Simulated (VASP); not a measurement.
# TiIN (Pmmn) in VASP: single point with PBEsol

Aim: the single point of TiIN with PBEsol.

Program: VASP 6.6.1. These are calculated values, not measurements. Logs are shortened: lines on timing, memory, paths and dates and some standing lists are left out, and cuts for length are marked.

**1. The cell of the first run**

It takes space group Pmmn (No. 59, orthorhombic). Conventional cell: a = 3.544 Å, b = 3.974 Å, c = 9.029 Å, α = 90.00°, β = 90.00°, γ = 90.00°. N (site symmetry mm2) has 4 Ti at 2.03 to 2.04 Å and 4 N at 2.72 Å within 2.8 Å. Within 2.8 Å of Ti (site symmetry mm2) lie 4 N at 2.03 to 2.04 Å and 2 I at 2.76 Å. Within 3.8 Å of I (site symmetry mm2) lie 2 Ti at 2.76 Å and 5 N at 3.12 to 3.70 Å and 2 I at 3.54 Å.

**2. Single point, PBEsol**

Input file INCAR:

```
SYSTEM = TiIN
PREC     = Accurate       ! precision mode
ENCUT    = 520            ! plane-wave cutoff, eV
EDIFF    = 1E-6           ! SCF threshold, eV
ISMEAR   = -1             ! smearing method
SIGMA    = 0.1            ! smearing width, eV
LREAL    = .False.        ! projectors in reciprocal space
LASPH    = .True.         ! aspherical terms in the spheres
NELM     = 60             ! most SCF steps
ALGO     = Normal         ! electronic algorithm
ISIF     = 2              ! what is computed and relaxed
LWAVE    = .False.        ! write WAVECAR
LCHARG   = .True.         ! write CHGCAR
GGA      = PS             ! functional
LELF     = .True.         ! ELF
LVHAR    = .True.       
NBANDS   = 33             ! bands
```

Input file KPOINTS:

```
regular mesh
0
Gamma
  7 7 3
  0 0 0
```

Input file POSCAR:

```
TiIN
1.0
    3.9736720000      0.0000000000      0.0000000000
    0.0000000000      3.5441400000      0.0000000000
    0.0000000000      0.0000000000      9.0292390000
N Ti I
2 2 2
Direct
    0.0000000000      0.0000000000      0.9700000000
    0.5000000000      0.5000000000      0.0300000000
    0.0000000000      0.5000000000      0.0800000000
    0.5000000000      0.0000000000      0.9200000000
    0.0000000000      0.0000000000      0.3150000000
    0.5000000000      0.5000000000      0.6850000000
```

Potentials or basis: VASP PAW PBE potentials, release 64 (N, Ti_sv, I).

Started as:

```
> cat potpaw_PBE.64/N/POTCAR potpaw_PBE.64/Ti_sv/POTCAR potpaw_PBE.64/I/POTCAR > POTCAR
> mpirun -np 1 vasp_std > vasp.out
```

OUTCAR:

```text
SYSTEM = TiIN
   PREC = Accurate
   ENCUT = 520
   EDIFF = 1E-6
   ISMEAR = -1
   LREAL = .False.
   LASPH = .True.
   NELM = 60
   ISIF = 2
   GGA = PS

 ion  position               nearest neighbor table
   1  0.000  0.000  0.970-   3 2.03   3 2.03   4 2.04   4 2.04
   2  0.500  0.500  0.030-   4 2.03   4 2.03   3 2.04   3 2.04
   3  0.000  0.500  0.080-   1 2.03   1 2.03   2 2.04   2 2.04   5 2.76   5 2.76
   4  0.500  0.000  0.920-   2 2.03   2 2.03   1 2.04   1 2.04   6 2.76   6 2.76
   5  0.000  0.000  0.315-   3 2.76   3 2.76
   6  0.500  0.500  0.685-   4 2.76   4 2.76

  LATTYP: Found a simple orthorhombic cell.
 ALAT       =     3.5441400000
 B/A-ratio  =     1.1211949867
 C/A-ratio  =     2.5476530273

  Lattice vectors:

 A1 = (   0.0000000000,  -3.5441400000,   0.0000000000)
 A2 = (   3.9736720000,   0.0000000000,   0.0000000000)
 A3 = (   0.0000000000,   0.0000000000,   9.0292390000)

Analysis of symmetry for initial positions (statically):
=====================================================================
 Subroutine PRICEL returns:
 Original cell was already a primitive cell.

 Routine SETGRP: Setting up the symmetry group for a
 simple orthorhombic supercell.

 Subroutine GETGRP returns: Found  8 space group operations
 (whereof  4 operations were pure point group operations)
 out of a pool of  8 trial point group operations.

The static configuration has the point symmetry C_2v.
 The point group associated with its full space group is D_2h.

Analysis of symmetry for dynamics (positions and initial velocities):
=====================================================================
 Subroutine PRICEL returns:
 Original cell was already a primitive cell.

 Routine SETGRP: Setting up the symmetry group for a
 simple orthorhombic supercell.

 Subroutine GETGRP returns: Found  8 space group operations
 (whereof  4 operations were pure point group operations)
 out of a pool of  8 trial point group operations.

The dynamic configuration has the point symmetry C_2v.
 The point group associated with its full space group is D_2h.

 Subroutine INISYM returns: Found  8 space group operations
 (whereof  4 operations are pure point group operations),
 and found     1 'primitive' translations

----------------------------------------------------------------------------------------

                                     Primitive cell

  volume of cell :     127.1610

  direct lattice vectors                    reciprocal lattice vectors
     3.973672000  0.000000000  0.000000000     0.251656402  0.000000000  0.000000000
     0.000000000  3.544140000  0.000000000     0.000000000  0.282155897  0.000000000
     0.000000000  0.000000000  9.029239000     0.000000000  0.000000000  0.110751305

  length of vectors
     3.973672000  3.544140000  9.029239000     0.251656402  0.282155897  0.110751305

  position of ions in fractional coordinates (direct lattice)
     0.000000000  0.000000000  0.970000000
     0.500000000  0.500000000  0.030000000
     0.000000000  0.500000000  0.080000000
     0.500000000  0.000000000  0.920000000
     0.000000000  0.000000000  0.315000000
     0.500000000  0.500000000  0.685000000

  ion indices of the primitive-cell ions
   primitive index   ion index
                 1           1
                 2           2
                 3           3
                 4           4
                 5           5
                 6           6

----------------------------------------------------------------------------------------

 KPOINTS: regular mesh

Automatic generation of k-mesh.
 Grid dimensions read from file:
 generate k-points for:    7    7    3

 Generating k-lattice:

  Cartesian coordinates                     Fractional coordinates (reciprocal lattice)
     0.035950915  0.000000000  0.000000000     0.142857143  0.000000000  0.000000000
     0.000000000  0.040307985  0.000000000     0.000000000  0.142857143  0.000000000
     0.000000000  0.000000000  0.036917102     0.000000000  0.000000000  0.333333333

  Length of vectors
     0.035950915  0.040307985  0.036917102

  Shift w.r.t. Gamma in fractional coordinates (k-lattice)
     0.000000000  0.000000000  0.000000000

 Subroutine IBZKPT returns following result:
 ===========================================

 Found     32 irreducible k-points:

 Following reciprocal coordinates:
            Coordinates               Weight
  0.000000  0.000000  0.000000      1.000000
  0.142857  0.000000  0.000000      2.000000
  0.285714  0.000000  0.000000      2.000000
  0.428571  0.000000  0.000000      2.000000
  0.000000  0.142857  0.000000      2.000000
  0.142857  0.142857  0.000000      4.000000
[... 16 lines left out ...]
  0.285714  0.142857  0.333333      8.000000
  0.428571  0.142857  0.333333      8.000000
 [... further k-points ...]
   k-points           NKPTS =     32   k-points in BZ     NKDIM =     32   number of bands    NBANDS=     33
   number of dos      NEDOS =    301   number of ions     NIONS =      6
   total plane-waves  NPLWV =  58800
   dimension x,y,z NGX =    30 NGY =   28 NGZ =   70
   dimension x,y,z NGXF=    60 NGYF=   56 NGZF=  140
   ions per type =               2   2   2
   NGX,Y,Z   is equivalent  to a cutoff of  12.55, 13.13, 12.89 a.u.
   NGXF,Y,Z  is equivalent  to a cutoff of  25.10, 26.27, 25.78 a.u.
 SYSTEM =  TiIN
   PREC   = accura    normal or accurate (medium, high low for compatibility)
   ISTART =      0    job   : 0-new  1-cont  2-samecut
   ICHARG =      2    charge: 1-file 2-atom 10-const
   ISPIN  =      1    spin polarized calculation?
   LNONCOLLINEAR =      F non collinear calculations
   LSORBIT =      F    spin-orbit coupling
   LASPH  =      T    aspherical Exc in radial PAW
   ENCUT  =  520.0 eV  38.22 Ry    6.18 a.u.   7.39  6.59 16.79*2*pi/ulx,y,z
   NELM   =     60;   NELMIN=  2; NELMDL= -5     # of ELM steps
   EDIFF  = 0.1E-05   stopping-criterion for ELM
   LREAL  =      F    real-space projection
[... 7 lines left out ...]
   TEBEG  =    0.0;   TEEND  =   0.0 temperature during run
   PSTRESS=    0.0 pullay stress
   NELECT =      48.0000    total number of electrons
   NUPDOWN=      -1.0000    fix difference up-down
   EMIN   =  10.00;   EMAX   =-10.00  energy-range for DOS
   EFERMI =   0.00;   METHOD = LEGACY
   ISMEAR =    -1;   SIGMA  =   0.10  broadening in eV -4-tet -1-fermi 0-gaus
   EFERMI_NEDOS =   21; number of points for ismear=-14 and -15
   IALGO  =     38    algorithm
   IMIX   =      4    mixing-type and parameters
     AMIX     =   0.40;   BMIX     =  1.00
     AMIX_MAG =   1.60;   BMIX_MAG =  1.00
  volume/ion in A,a.u.               =      21.19       143.02
  Fermi-wavevector in a.u.,A,eV,Ry     =   1.183143  2.235816 19.045807  1.399827
  Thomas-Fermi vector in A             =   2.319383
   LORBIT       =      0    0 simple, 1 ext, 2 COOP (PROOUT), +10 PAW based schemes
   GGA     = PS    functional components
   LHFCALC =     F    Hartree Fock is set to
   AEXX    =    0.0000 exact exchange contribution
   IVDW    =     0    specifies the selected vdW correction
   LEPSILON=     F    determine dielectric tensor
   LRPA    =     F    only Hartree local field effects (RPA)
 non-spin polarized calculation
  energy-cutoff  :      520.00
  volume of cell :      127.16
 maximum number of plane-waves:      3443
 NGX is ok and might be reduce to    30
   NGX = 15   NGY = 13   NGZ = 33

 number of electron      47.9999996 magnetization

 Free energy of the ion-electron system (eV)
  ---------------------------------------------------
  ext. energy  EPLUGINS =         0.00000000
  ---------------------------------------------------
  free energy    TOTEN  =       -44.75843939 eV

  energy without entropy =      -44.74963809  energy(sigma->0) =      -44.75403874

 E-fermi :   4.9023     XC(G=0):  -9.6990

 val. band max:        4.8659096034   @ k =   0.0000   0.0000   0.0000
 cond. band min:       4.9407207920   @ k =   0.0000   0.0000   0.0000
 fundamental gap:      0.0748111886
 Fermi energy:         4.9022702691

 k-point     1 :       0.0000    0.0000    0.0000
  band No.  band energies     occupation
      1     -52.3684      2.00000
      2     -52.3088      2.00000
      3     -28.8154      2.00000
      4     -28.7928      2.00000
      5     -28.7103      2.00000
      6     -28.6986      2.00000
[... 25 lines left out ...]
     32       8.9311      0.00000
     33       9.1065      0.00000

 k-point     2 :       0.1429    0.0000    0.0000
  band No.  band energies     occupation
      1     -52.3652      2.00000
      2     -52.3116      2.00000
      3     -28.8214      2.00000
      4     -28.8129      2.00000
      5     -28.6906      2.00000
      6     -28.6905      2.00000
[... 25 lines left out ...]
     32       9.2286      0.00000
     33       9.2908      0.00000

 k-point     3 :       0.2857    0.0000    0.0000
  band No.  band energies     occupation
      1     -52.3566      2.00000
      2     -52.3195      2.00000
      3     -28.8422      2.00000
      4     -28.8368      2.00000
      5     -28.6680      2.00000
      6     -28.6595      2.00000
[... 25 lines left out ...]
     32       9.3459      0.00000
     33       9.4440      0.00000

 k-point     4 :       0.4286    0.0000    0.0000
  band No.  band energies     occupation
      1     -52.3444      2.00000
      2     -52.3311      2.00000
      3     -28.8569      2.00000
      4     -28.8527      2.00000
      5     -28.6357      2.00000
      6     -28.6338      2.00000
[... 25 lines left out ...]
     32       9.4035      0.00000
     33       9.6382      0.00000

 k-point     5 :       0.0000    0.1429    0.0000
  band No.  band energies     occupation
      1     -52.3646      2.00000
      2     -52.3109      2.00000
      3     -28.8163      2.00000
      4     -28.7814      2.00000
      5     -28.7475      2.00000
      6     -28.6735      2.00000
[... 604 lines left out ...]
 k-point    22 :       0.1429    0.1429    0.3333
  band No.  band energies     occupation
      1     -52.3617      2.00000
      2     -52.3134      2.00000
      3     -28.8219      2.00000
      4     -28.8024      2.00000
      5     -28.7391      2.00000
      6     -28.6544      2.00000
[... 25 lines left out ...]
     32       8.5186      0.00000
     33       9.2650      0.00000

 k-point    23 :       0.2857    0.1429    0.3333
  band No.  band energies     occupation
      1     -52.3539      2.00000
      2     -52.3204      2.00000
      3     -28.8364      2.00000
      4     -28.8345      2.00000
      5     -28.7191      2.00000
      6     -28.6320      2.00000
[... 25 lines left out ...]
     32       8.6941      0.00000
     33       9.5553      0.00000

 k-point    24 :       0.4286    0.1429    0.3333
  band No.  band energies     occupation
      1     -52.3428      2.00000
      2     -52.3309      2.00000
      3     -28.8526      2.00000
      4     -28.8509      2.00000
      5     -28.6918      2.00000
      6     -28.6619      2.00000
[... 25 lines left out ...]
     32       8.8064      0.00000
     33       9.8162      0.00000

 [... further k-points ...]
[... 5 lines left out ...]
  --------------------------------------------------------------------------------------
  -------------------------------------------------------------------------------------
  Total       -3.8924727     -1.9739778      0.6482295      0.0000000      0.0000000      0.0000000
  in kB      -49.0435757    -24.8713192      8.1674280      0.0000000      0.0000000      0.0000000
  external PRESSURE =     -21.9158223 kB  Pullay stress =       0.0000000 kB

 VOLUME and BASIS-vectors are now :
 -----------------------------------------------------------------------------
  energy-cutoff  :      520.00
  volume of cell :      127.16
      direct lattice vectors                 reciprocal lattice vectors
     3.973672000  0.000000000  0.000000000     0.251656402  0.000000000  0.000000000
     0.000000000  3.544140000  0.000000000     0.000000000  0.282155897  0.000000000
     0.000000000  0.000000000  9.029239000     0.000000000  0.000000000  0.110751305

 POSITION                                       TOTAL-FORCE (eV/Angst)
 -----------------------------------------------------------------------------------
      0.00000      0.00000      8.75836         0.000000      0.000000     -0.202194
      1.98684      1.77207      0.27088         0.000000      0.000000      0.202194
      0.00000      1.77207      0.72234         0.000000      0.000000     -1.022139
      1.98684      0.00000      8.30690         0.000000      0.000000      1.022139
      0.00000      0.00000      2.84421         0.000000      0.000000      0.364717
      1.98684      1.77207      6.18503         0.000000      0.000000     -0.364717
 -----------------------------------------------------------------------------------
    total drift:                                0.000000      0.000000      0.000000

  FREE ENERGIE OF THE ION-ELECTRON SYSTEM (eV)
  ---------------------------------------------------
  free  energy   TOTEN  =       -44.7584393929 eV

  energy  without entropy=      -44.7496380864  energy(sigma->0) =      -44.75403874
```

Run time: 3.9 min. Hardware: 1 thread of Oxide Virtual Turin-like, shared host; peak memory 0.26 GiB.

What came out:

| Item | Value |
| --- | --- |
| Free energy | -44.7584 eV |
| Pressure | -2.2 GPa |
| Largest force | 1.022 eV/Å |
| Band gap on the k mesh | 0.07 eV |

Forces on the atoms (eV/Å):
```
N    0.000  0.000 -0.202
N    0.000  0.000  0.202
Ti   0.000  0.000 -1.022
Ti   0.000  0.000  1.022
I    0.000  0.000  0.365
I    0.000  0.000 -0.365
```

Levels at points of the mesh, in eV from the valence-band top:
```
           k point  band 22  band 23  band 24  band 25  band 26  band 27
(0.00, 0.00, 0.00)    -0.74    -0.48     0.00     0.07     1.69     2.02
```

Caveat: the stress differs along the axes, from -5 to 1 GPa; semilocal functionals underestimate gaps, and a narrow one can read as zero; the PAW data sets were made with another functional, which shifts forces and pressure a little; spin-orbit coupling is left out, which moves the levels of the heavy elements; this functional lacks dispersion, which binds layers or chains, so the pressure and a relaxed spacing across them are unreliable.
